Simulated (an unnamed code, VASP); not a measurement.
# AlP: VASP beside the unnamed code, part 3 of 3

Wanted: the spread between two codes on one cell, functional and k mesh. The cell is taken from a series of runs on this material, whose earlier steps may have relaxed, scaled, displaced or heated it; both programs get it as it stands.

VASP 6.6.1 and the unnamed code.

So far: The starting structure; the unnamed code: zone-centre phonons, LDA, pair 1; VASP: zone-centre phonons, LDA, pair 1; Side by side.

**5. VASP: zone-centre phonons, LDA, pair 2**

Level of this step: LDA; plane waves and PAW (Al, P) (VASP).

Second derivatives magnify differences that forces hide, and they need a tight electronic threshold. The cell compared in this pair holds 40.37 Å³, against 40.24 Å³ for the pair before.

INCAR

```
SYSTEM = AlP
PREC = Accurate
ENCUT = 500
EDIFF = 1E-08
NELM = 120
ISMEAR = 0
SIGMA = 0.01
LREAL = .FALSE.
ALGO = Normal
GGA = CA
NBANDS = 10
LORBIT = 11
LWAVE = .FALSE.
LCHARG = .FALSE.
ISIF = 2
IBRION = 8
LEPSILON = .TRUE.
LASPH = .TRUE.
GGA_COMPAT = .FALSE.
EFERMI = MIDGAP
KPAR = 2
```

POSCAR

```
AlP
1.0
    0.0000000000      2.6988224526      2.7712879951
    2.6988224526      0.0000000000      2.7712879951
    2.6988224526      2.6988224526      0.0000000000
Al P
1 1
Direct
    0.0000000000      0.0000000000      0.0000000000
    0.7500000000      0.7500000000      0.7500000000
```

KPOINTS

```
Automatic mesh
0
Gamma
12 12 12
0 0 0
```

PAW data sets: Al and P (LDA family, release 64).

Started as:

```sh
$ mpirun -np 2 vasp_std
```

Numbers of over 12 decimals in the logs are rounded to 6 here.

What it wrote:

```text
[... set-up lines as in an earlier step ...]
 entering main loop
       N       E                     dE             d eps       ncg     rms          rms(c)
DAV:   1     0.104145105036E+02    0.10415E+02   -0.31129E+03  3316   0.592E+02
DAV:   2    -0.110151720663E+02   -0.21430E+02   -0.20180E+02  4342   0.906E+01
DAV:   3    -0.118370511340E+02   -0.82188E+00   -0.82041E+00  4120   0.181E+01
DAV:   4    -0.118432070986E+02   -0.61560E-02   -0.61554E-02  4038   0.186E+00
[...]
DAV:  11    -0.114091070682E+02   -0.20814E-05   -0.44680E-06  3858   0.122E-02    0.125E-02
DAV:  12    -0.114091068491E+02    0.21915E-06   -0.14496E-06  3614   0.521E-03    0.228E-03
DAV:  13    -0.114091068406E+02    0.84302E-08   -0.55838E-08  3684   0.135E-03
   1 F= -.11409107E+02 E0= -.11409107E+02  d E =0.000000E+00
 Linear response reoptimize wavefunctions to high precision
DAV:   1    -0.114091068397E+02    0.98925E-09   -0.37960E-09  3668   0.330E-04
DAV:   2    -0.114091068396E+02    0.42633E-11   -0.37480E-11  1876   0.460E-05
 Linear response G [H, r] |phi>, progress :
  Direction:   1
[...]
RMM:  12    -0.496103974155E-01    0.47986E-08    0.28240E-08 12095   0.348E-06    0.113E-07
 first order change of Fermi-energy   0.44175E-04
 force on displaced ion       2 direction 1 : -10.055  -0.000  -0.000
 Born effective charge ion    2 direction 1 :  -2.187   0.000   0.000
 Linear response progress:
  Degree of freedom:   4/  4
       N       E                     dE             d eps       ncg     rms          rms(c)
RMM:   1    -0.502908280619E-01   -0.50291E-01    0.41499E-02 13036   0.148E+00
RMM:   2    -0.491837006635E-01    0.11071E-02   -0.10860E-03  8685   0.219E-01    0.117E-01
RMM:   3    -0.494421374327E-01   -0.25844E-03   -0.15746E-04  8969   0.607E-02    0.618E-02
RMM:   4    -0.499014379771E-01   -0.45930E-03   -0.10401E-04  8956   0.456E-02    0.143E-02
[...]
RMM:  10    -0.498984858027E-01   -0.52969E-07   -0.94878E-09 10004   0.127E-05    0.770E-06
RMM:  11    -0.498984993833E-01   -0.13581E-07   -0.41039E-09  9524   0.517E-06    0.204E-06
RMM:  12    -0.498984944506E-01    0.49327E-08    0.15268E-09  7004   0.278E-06    0.723E-07
 first order change of Fermi-energy  -0.13705E+01
 force on displaced ion       2 direction 3 :   0.000   0.000 -10.243
 Born effective charge ion    2 direction 3 :   0.000   0.000  -2.287
 Born effective charges drift removed
 Linear response finished
```

OUTCAR, selected parts (step 5):

```text
  Total        0.0117069      0.0117069     -0.4408468      0.0000000      0.0000000     -0.0000000
  in kB        0.4646132      0.4646132    -17.4959689      0.0000000      0.0000000     -0.0000000
  external PRESSURE =      -5.5222475 kB  Pullay stress =       0.0000000 kB

 POSITION                                       TOTAL-FORCE (eV/Angst)
 -----------------------------------------------------------------------------------
      0.00000      0.00000      0.00000         0.000000      0.000000      0.000000
      4.04823      4.04823      4.15693        -0.000000     -0.000000     -0.000000
 -----------------------------------------------------------------------------------
    total drift:                                0.000000      0.000000     -0.000000

 MACROSCOPIC STATIC DIELECTRIC TENSOR (including local field effects in DFT)
 ------------------------------------------------------
           8.329818     0.000000     0.000000
           0.000000     8.329818     0.000000
          -0.000000    -0.000000     8.474137
 ------------------------------------------------------

 MACROSCOPIC STATIC DIELECTRIC TENSOR IONIC CONTRIBUTION
 ------------------------------------------------------
           2.131418     0.000000     0.000000
           0.000000     2.131418     0.000000
           0.000000     0.000000     2.286469
 ------------------------------------------------------

[... 1 part as in an earlier step ...]

[... 1 further part left out ...]
```

**6. The unnamed code: zone-centre phonons, LDA, pair 2**

The same cell, functional (in two slightly different forms) and mesh now go to the unnamed code, which takes its cutoff from its data sets.

The cell is taken from a series of runs on this material, whose earlier steps may have relaxed, scaled, displaced or heated it; both programs get it as it stands.

input.yaml

```yaml
crystal:
  lattice:
    - [0.0, 2.6988224526, 2.7712879951]
    - [2.6988224526, 0.0, 2.7712879951]
    - [2.6988224526, 2.6988224526, 0.0]
  atoms:
    - { symbol: Al, position: [0.0, 0.0, 0.0] }
    - { symbol: P, position: [0.75, 0.75, 0.75] }
kpoints:
  mp_grid: { grid: [12, 12, 12] }
hamiltonian:
  xc: lda
  pseudopotentials: { kind: paw, paw: { folder: soft_1 }, xc_functional: pbe }
scf:
  occupations: { method: fixed }
output:
  eigenvalues: true
phonons:
  method: dfpt
  dielectric: true
  rigid_motions: translations
```

Started as:

```sh
$ dft run input.yaml --threads 4 --pin off --max-ram 10240MiB --backend cpu --events-out ev --progress --plain --runs-dir out
```

What it wrote:

```text
[...]
Crystal: 2 atoms, lattice volume = 40.370 Å³
Basis set: ecut = 420 eV, 789 PW (Γ), exchange–correlation on 54×54×54 points (8 copies of the dense FFT grid, shifted against one another)
Bands: 8, of which v1, the nominal top of the filled ones, is band 4 counted from 1 (3 counted from 0)
Symmetry: 8 space group operations
k-points: 868 of 1728 (irreducible under 1 space group operation, time reversal used)
[...]
optical modes at Γ + LO–TO along q̂ = [1.0000, 0.0000, 0.0000]:
      ω (cm⁻¹)  modes    IR ((D/Å)²/amu)
[...]
optical modes at Γ + LO–TO along q̂ = [0.0000, 1.0000, 0.0000]:
      ω (cm⁻¹)  modes    IR ((D/Å)²/amu)
[...]
438.95      1             8.3978
        487.85      1             7.6771
  optical modes at Γ + LO–TO along q̂ = [0.0000, 0.0000, 1.0000]:
      ω (cm⁻¹)  modes    IR ((D/Å)²/amu)
        434.93      2            15.3542
        495.14      1             8.3978
[key lines of the parts left out:]
SCF converged after 8 iterations
Free energy (F): -1240.036862 eV
Fermi energy:    4.975204 eV
```

Run time: 48 s. Hardware: 4 threads of Arm Neoverse V2, shared host; peak memory 1.1 GiB.

**7. Side by side**

Both answers:

```tsv
quantity	unnamed code	VASP	difference
ε∞ xx	8.31	8.33	-0.29 %
ε∞ yy	8.31	8.33	-0.29 %
ε∞ zz	8.45	8.47	-0.26 %
Born charge of Al1 (mean of the diagonal) (e)	2.22	2.22	0.00
Born charge of P2 (mean of the diagonal) (e)	-2.22	-2.22	0.00
optical mode 1 to 2 (cm⁻¹)	434.9	435.5	-0.12 %
optical mode 3 (cm⁻¹)	438.9	439.5	-0.13 %
```

Modes are paired by rising frequency, not by their patterns, so a pair may set unlike modes beside each other; they are those without the splitting of longitudinal modes.

**8. Summary of results**

```yaml
r_m_s_difference_of_the_optical_zone_centre_modes_each_program_s_sorted_by_frequency_zone_centre_phonons_lda_pair_1: 0.55 cm⁻¹
r_m_s_difference_of_the_optical_zone_centre_modes_each_program_s_sorted_by_frequency_zone_centre_phonons_lda_pair_2: 0.53 cm⁻¹
```

What this shows: The r.m.s. difference of the optical zone-centre modes, each program's sorted by frequency is 0.55 cm⁻¹ (zone-centre phonons, LDA, pair 1). How closely two codes agree says nothing of how well the functional describes the real material.

[Lines on the potential files, build, host, timing and source positions are cut from VASP's logs without a mark.]

[Logs are printed without paths, hosts, clocks, repeated set-up lines and the standing remarks that a program may print on its own settings, such as how far it seeks lower states.]

[Hosts, paths, dates, database ids (printed as entryN), source tags and the programs' standing remarks are cut or masked in the printed files.]

[VASP runs that did not converge can be left out without a line of their own.]
